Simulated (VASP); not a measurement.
# Na3In (Fm-3m) in VASP: notebook

The runs below take Na3In through single point, with r2SCAN.

Program: VASP 6.6.1. These are calculated values, not measurements. Logs are shortened: lines on timing, memory, paths and dates and some standing lists are left out, and cuts for length are marked.

### Step 1. The cell of the first run

It takes space group Fm-3m (No. 225, cubic). The conventional cell has a = 7.832 Å, b = 7.832 Å, c = 7.832 Å, α = 90.00°, β = 90.00°, γ = 90.00°. Within 4.5 Å of Na (site symmetry -43m) lie 10 Na at 3.39 to 3.92 Å and 4 In at 3.39 Å. Within 4.5 Å of Na (site symmetry m-3m) lie 8 Na at 3.39 Å and 6 In at 3.92 Å. In (site symmetry m-3m) has 14 Na at 3.39 to 3.92 Å within 4.5 Å.

### Step 2. Single point, r2SCAN

File POSCAR:

```
Na3In
1.0
    0.0000000000      3.9162253866      3.9162253866
    3.9162253866      0.0000000000      3.9162253866
    3.9162253866      3.9162253866      0.0000000000
Na In
3 1
Direct
    0.2500000000      0.2500000000      0.2500000000
    0.7500000000      0.7500000000      0.7500000000
    0.5000000000      0.5000000000      0.5000000000
    0.0000000000      0.0000000000      0.0000000000
```

File INCAR.step1:

```
PREC = Accurate
ENCUT = 520
ISMEAR = 1
SIGMA = 0.01
LREAL = False
LASPH = True
NELM = 60
NBANDS = 25
GGA = PE
ALGO = Normal
EDIFF = 1E-4
LWAVE = True
LCHARG = False
```

File INCAR.step2:

```
PREC = Accurate
ENCUT = 520
EDIFF = 1E-6
ISMEAR = 1
SIGMA = 0.01
LREAL = False
LASPH = True
NELM = 60
ALGO = Normal
ISIF = 2
LWAVE = False
LCHARG = True
METAGGA = R2SCAN
LMIXTAU = True
LELF = True
LVHAR = True
NBANDS = 25
ISTART = 1
```

File KPOINTS:

```
Automatic mesh
0
Gamma
  5 5 5
```

Potentials or basis: VASP PAW PBE potentials, release 64 (Na_pv, In_d).

Run with:

```sh
$ cat potpaw_PBE.64/Na_pv/POTCAR potpaw_PBE.64/In_d/POTCAR > POTCAR
$ cp INCAR.step1 INCAR
$ mpirun -np 1 vasp_std > vasp.out
$ cp INCAR.step2 INCAR
$ mpirun -np 1 vasp_std > vasp.out
```

OUTCAR:

```text
PREC = Accurate
   ENCUT = 520
   EDIFF = 1E-6
   ISMEAR = 1
   LREAL = False
   LASPH = True
   NELM = 60
   ISIF = 2
   METAGGA = R2SCAN
   ISTART = 1

 ion  position               nearest neighbor table
   1  0.250  0.250  0.250-   4 3.39   4 3.39   4 3.39   4 3.39
   2  0.750  0.750  0.750-   4 3.39   4 3.39   4 3.39   4 3.39
   3  0.500  0.500  0.500-
   4  0.000  0.000  0.000-   2 3.39   2 3.39   2 3.39   1 3.39   2 3.39   1 3.39   1 3.39   1 3.39

  LATTYP: Found a face centered cubic cell.
 ALAT       =     7.8324507732

  Lattice vectors:

 A1 = (   0.0000000000,   3.9162253866,   3.9162253866)
 A2 = (   3.9162253866,   0.0000000000,   3.9162253866)
 A3 = (   3.9162253866,   3.9162253866,   0.0000000000)

Analysis of symmetry for initial positions (statically):
=====================================================================
 Subroutine PRICEL returns:
 Original cell was already a primitive cell.

 Routine SETGRP: Setting up the symmetry group for a
 face centered cubic supercell.

 Subroutine GETGRP returns: Found 48 space group operations
 (whereof 48 operations were pure point group operations)
 out of a pool of 48 trial point group operations.

The static configuration has the point symmetry O_h .

Analysis of symmetry for dynamics (positions and initial velocities):
=====================================================================
 Subroutine PRICEL returns:
 Original cell was already a primitive cell.

 Routine SETGRP: Setting up the symmetry group for a
 face centered cubic supercell.

 Subroutine GETGRP returns: Found 48 space group operations
 (whereof 48 operations were pure point group operations)
 out of a pool of 48 trial point group operations.

The dynamic configuration has the point symmetry O_h .

 Subroutine INISYM returns: Found 48 space group operations
 (whereof 48 operations are pure point group operations),
 and found     1 'primitive' translations

----------------------------------------------------------------------------------------

                                     Primitive cell

  volume of cell :     120.1249

  direct lattice vectors                    reciprocal lattice vectors
     0.000000000  3.916225387  3.916225387    -0.127673959  0.127673959  0.127673959
     3.916225387  0.000000000  3.916225387     0.127673959 -0.127673959  0.127673959
     3.916225387  3.916225387  0.000000000     0.127673959  0.127673959 -0.127673959

  length of vectors
     5.538379055  5.538379055  5.538379055     0.221137784  0.221137784  0.221137784

  position of ions in fractional coordinates (direct lattice)
     0.250000000  0.250000000  0.250000000
     0.750000000  0.750000000  0.750000000
     0.500000000  0.500000000  0.500000000
     0.000000000  0.000000000  0.000000000

  ion indices of the primitive-cell ions
   primitive index   ion index
                 1           1
                 2           2
                 3           3
                 4           4

----------------------------------------------------------------------------------------

 KPOINTS: Automatic mesh

Automatic generation of k-mesh.
 Grid dimensions read from file:
 generate k-points for:    5    5    5

 Generating k-lattice:

  Cartesian coordinates                     Fractional coordinates (reciprocal lattice)
    -0.025534792  0.025534792  0.025534792     0.200000000  0.000000000  0.000000000
     0.025534792 -0.025534792  0.025534792     0.000000000  0.200000000  0.000000000
     0.025534792  0.025534792 -0.025534792     0.000000000  0.000000000  0.200000000

  Length of vectors
     0.044227557  0.044227557  0.044227557

  Shift w.r.t. Gamma in fractional coordinates (k-lattice)
     0.000000000  0.000000000  0.000000000

 Subroutine IBZKPT returns following result:
 ===========================================

 Found     10 irreducible k-points:

 Following reciprocal coordinates:
            Coordinates               Weight
  0.000000  0.000000  0.000000      1.000000
  0.200000  0.000000  0.000000      8.000000
  0.400000  0.000000  0.000000      8.000000
  0.200000  0.200000  0.000000      6.000000
  0.400000  0.200000  0.000000     24.000000
 -0.400000  0.200000  0.000000     24.000000
 -0.200000  0.200000  0.000000     12.000000
  0.400000  0.400000  0.000000      6.000000
 -0.400000  0.400000  0.000000     12.000000
 -0.400000  0.400000  0.200000     24.000000
   k-points           NKPTS =     10   k-points in BZ     NKDIM =     10   number of bands    NBANDS=     25
   number of dos      NEDOS =    301   number of ions     NIONS =      4
   total plane-waves  NPLWV =  74088
   dimension x,y,z NGX =    42 NGY =   42 NGZ =   42
   dimension x,y,z NGXF=    84 NGYF=   84 NGZF=   84
   ions per type =               3   1
   NGX,Y,Z   is equivalent  to a cutoff of  12.61, 12.61, 12.61 a.u.
   NGXF,Y,Z  is equivalent  to a cutoff of  25.21, 25.21, 25.21 a.u.
 SYSTEM =  unknown system
   PREC   = accura    normal or accurate (medium, high low for compatibility)
   ISTART =      1    job   : 0-new  1-cont  2-samecut
   ICHARG =      0    charge: 1-file 2-atom 10-const
   ISPIN  =      1    spin polarized calculation?
   LNONCOLLINEAR =      F non collinear calculations
   LSORBIT =      F    spin-orbit coupling
   LASPH  =      T    aspherical Exc in radial PAW
   ENCUT  =  520.0 eV  38.22 Ry    6.18 a.u.  10.30 10.30 10.30*2*pi/ulx,y,z
   NELM   =     60;   NELMIN=  2; NELMDL=  0     # of ELM steps
   EDIFF  = 0.1E-05   stopping-criterion for ELM
   LREAL  =      F    real-space projection
   EDIFFG = 0.1E-04   stopping-criterion for IOM
   NSW    =      0    number of steps for IOM
   IBRION =     -1    ionic relax: 0-MD 1-quasi-New 2-CG
   NFREE  =      0    steps in history (QN), initial steepest desc. (CG)
   ISIF   =      2    stress and relaxation
   ISYM   =      2    0-nonsym 1-usesym 2-fastsym
   POTIM  = 0.5000    time-step for ionic-motion
   TEBEG  =    0.0;   TEEND  =   0.0 temperature during run
   PSTRESS=    0.0 pullay stress
   NELECT =      34.0000    total number of electrons
   NUPDOWN=      -1.0000    fix difference up-down
   EMIN   =  10.00;   EMAX   =-10.00  energy-range for DOS
   EFERMI =   0.00;   METHOD = LEGACY
   ISMEAR =     1;   SIGMA  =   0.01  broadening in eV -4-tet -1-fermi 0-gaus
   EFERMI_NEDOS =   21; number of points for ismear=-14 and -15
   IALGO  =     38    algorithm
   IMIX   =      4    mixing-type and parameters
     AMIX     =   0.40;   BMIX     =  1.00
     AMIX_MAG =   1.60;   BMIX_MAG =  1.00
  volume/ion in A,a.u.               =      30.03       202.66
  Fermi-wavevector in a.u.,A,eV,Ry     =   1.074872  2.031214 15.719492  1.155350
  Thomas-Fermi vector in A             =   2.210713
   LORBIT       =      0    0 simple, 1 ext, 2 COOP (PROOUT), +10 PAW based schemes
   METAGGA = R2SCAN    functional components
   LHFCALC =     F    Hartree Fock is set to
   AEXX    =    0.0000 exact exchange contribution
   IVDW    =     0    specifies the selected vdW correction
   LEPSILON=     F    determine dielectric tensor
   LRPA    =     F    only Hartree local field effects (RPA)
 non-spin polarized calculation
 Methfessel and Paxton  Order N= 1 SIGMA  =   0.01
  energy-cutoff  :      520.00
  volume of cell :      120.12
 maximum number of plane-waves:      3287
 NGX is ok and might be reduce to    42
   NGX = 21   NGY = 21   NGZ = 21

 number of electron      34.0000022 magnetization

 Free energy of the ion-electron system (eV)
  ---------------------------------------------------
  ext. energy  EPLUGINS =         0.00000000
  ---------------------------------------------------
  free energy    TOTEN  =       -33.61312262 eV

  energy without entropy =      -33.61251494  energy(sigma->0) =      -33.61292006

 E-fermi :   1.8517     XC(G=0):  -8.2289

 val. band max:        1.8472008888   @ k =  -0.4000   0.4000   0.0000
 cond. band min:       1.8537414089   @ k =   0.4000   0.2000   0.0000
 fundamental gap:      0.0065405201
 Fermi energy:         1.8516830031

 k-point     1 :       0.0000    0.0000    0.0000
  band No.  band energies     occupation
      1     -24.0086      2.00000
      2     -24.0082      2.00000
      3     -24.0082      2.00000
      4     -23.5565      2.00000
      5     -23.5561      2.00000
      6     -23.5561      2.00000
[... 17 lines left out ...]
     24       7.3509      0.00000
     25       7.6399      0.00000

 k-point     2 :       0.2000    0.0000    0.0000
  band No.  band energies     occupation
      1     -24.0087      2.00000
      2     -24.0083      2.00000
      3     -24.0083      2.00000
      4     -23.5554      2.00000
      5     -23.5550      2.00000
      6     -23.5548      2.00000
[... 17 lines left out ...]
     24       6.5401      0.00000
     25       7.2217      0.00000

 k-point     3 :       0.4000    0.0000    0.0000
  band No.  band energies     occupation
      1     -24.0089      2.00000
      2     -24.0085      2.00000
      3     -24.0085      2.00000
      4     -23.5527      2.00000
      5     -23.5523      2.00000
      6     -23.5523      2.00000
[... 17 lines left out ...]
     24       8.0639      0.00000
     25       8.8389      0.00000

 k-point     4 :       0.2000    0.2000    0.0000
  band No.  band energies     occupation
      1     -24.0088      2.00000
      2     -24.0084      2.00000
      3     -24.0081      2.00000
      4     -23.5563      2.00000
      5     -23.5561      2.00000
      6     -23.5519      2.00000
[... 17 lines left out ...]
     24       7.7520      0.00000
     25       8.2379      0.00000

 k-point     5 :       0.4000    0.2000    0.0000
  band No.  band energies     occupation
      1     -24.0090      2.00000
      2     -24.0087      2.00000
      3     -24.0082      2.00000
      4     -23.5553      2.00000
      5     -23.5552      2.00000
      6     -23.5541      2.00000
[... 17 lines left out ...]
     24       8.8050      0.00000
     25       9.0784      0.00000

 k-point     6 :      -0.4000    0.2000    0.0000
  band No.  band energies     occupation
      1     -24.0090      2.00000
      2     -24.0086      2.00000
      3     -24.0085      2.00000
      4     -23.5563      2.00000
      5     -23.5533      2.00000
      6     -23.5526      2.00000
[... 17 lines left out ...]
     24       7.8480      0.00000
     25       8.5978      0.00000

 k-point     7 :      -0.2000    0.2000    0.0000
  band No.  band energies     occupation
      1     -24.0089      2.00000
      2     -24.0085      2.00000
      3     -24.0084      2.00000
      4     -23.5565      2.00000
      5     -23.5524      2.00000
      6     -23.5517      2.00000
[... 17 lines left out ...]
     24       8.4216      0.00000
     25       8.8784      0.00000

 k-point     8 :       0.4000    0.4000    0.0000
  band No.  band energies     occupation
      1     -24.0092      2.00000
      2     -24.0089      2.00000
      3     -24.0080      2.00000
      4     -23.5579      2.00000
      5     -23.5563      2.00000
      6     -23.5560      2.00000
[... 17 lines left out ...]
     24       8.9586      0.00000
     25      10.5414      0.00000

 k-point     9 :      -0.4000    0.4000    0.0000
  band No.  band energies     occupation
      1     -24.0092      2.00000
      2     -24.0089      2.00000
      3     -24.0082      2.00000
      4     -23.5587      2.00000
      5     -23.5554      2.00000
      6     -23.5553      2.00000
[... 17 lines left out ...]
     24       8.8273      0.00000
     25      10.3655      0.00000

 k-point    10 :      -0.4000    0.4000    0.2000
  band No.  band energies     occupation
      1     -24.0092      2.00000
      2     -24.0087      2.00000
      3     -24.0084      2.00000
      4     -23.5575      2.00000
      5     -23.5566      2.00000
      6     -23.5523      2.00000
[... 17 lines left out ...]
     24       8.5421      0.00000
     25      10.0473      0.00000

------------------------ aborting loop because EDIFF is reached ----------------------------------------

  FORCE on cell =-STRESS in cart. coord.  units (eV):
  Direction    XX          YY          ZZ          XY          YZ          ZX
  --------------------------------------------------------------------------------------
  -------------------------------------------------------------------------------------
  Total       -0.3066681     -0.3066681     -0.3066681      0.0000000     -0.0000000      0.0000000
  in kB       -4.0902146     -4.0902146     -4.0902146      0.0000000     -0.0000000      0.0000000
  external PRESSURE =      -4.0902146 kB  Pullay stress =       0.0000000 kB

 VOLUME and BASIS-vectors are now :
 -----------------------------------------------------------------------------
  energy-cutoff  :      520.00
  volume of cell :      120.12
      direct lattice vectors                 reciprocal lattice vectors
     0.000000000  3.916225387  3.916225387    -0.127673959  0.127673959  0.127673959
     3.916225387  0.000000000  3.916225387     0.127673959 -0.127673959  0.127673959
     3.916225387  3.916225387  0.000000000     0.127673959  0.127673959 -0.127673959

 POSITION                                       TOTAL-FORCE (eV/Angst)
 -----------------------------------------------------------------------------------
      1.95811      1.95811      1.95811         0.000000      0.000000      0.000000
      5.87434      5.87434      5.87434        -0.000000     -0.000000     -0.000000
      3.91623      3.91623      3.91623         0.000000     -0.000000     -0.000000
      0.00000      0.00000      0.00000         0.000000     -0.000000     -0.000000
 -----------------------------------------------------------------------------------
    total drift:                               -0.000000     -0.000000      0.000000

  FREE ENERGIE OF THE ION-ELECTRON SYSTEM (eV)
  ---------------------------------------------------
  free  energy   TOTEN  =       -33.6131226168 eV

  energy  without entropy=      -33.6125149394  energy(sigma->0) =      -33.61292006
```

It took 4 min on 1 thread of Intel Xeon 8259CL, shared host; peak memory 0.29 GiB.

Results:

```yaml
Free_energy: -33.6131 eV
Pressure: -0.4 GPa
Band_gap_on_the_k_mesh: zero (band 17 reaches 3.11 eV, above the bottom of band 18 at 1.48 eV)
```

Levels at points of the mesh, in eV from the Fermi level:
```
           k point  band 12  band 13  band 14  band 15  band 16  band 17  band 18  band 19  band 20  band 21
(0.00, 0.00, 0.00)   -14.69   -14.68   -14.68    -5.99     1.26     1.26     1.26     1.80     3.72     3.72
```

Caveat: the PAW data sets were made with another functional, which shifts forces and pressure a little; spin-orbit coupling is left out, which moves the levels of the heavy elements.

(Part 1 of 2 ends here.)
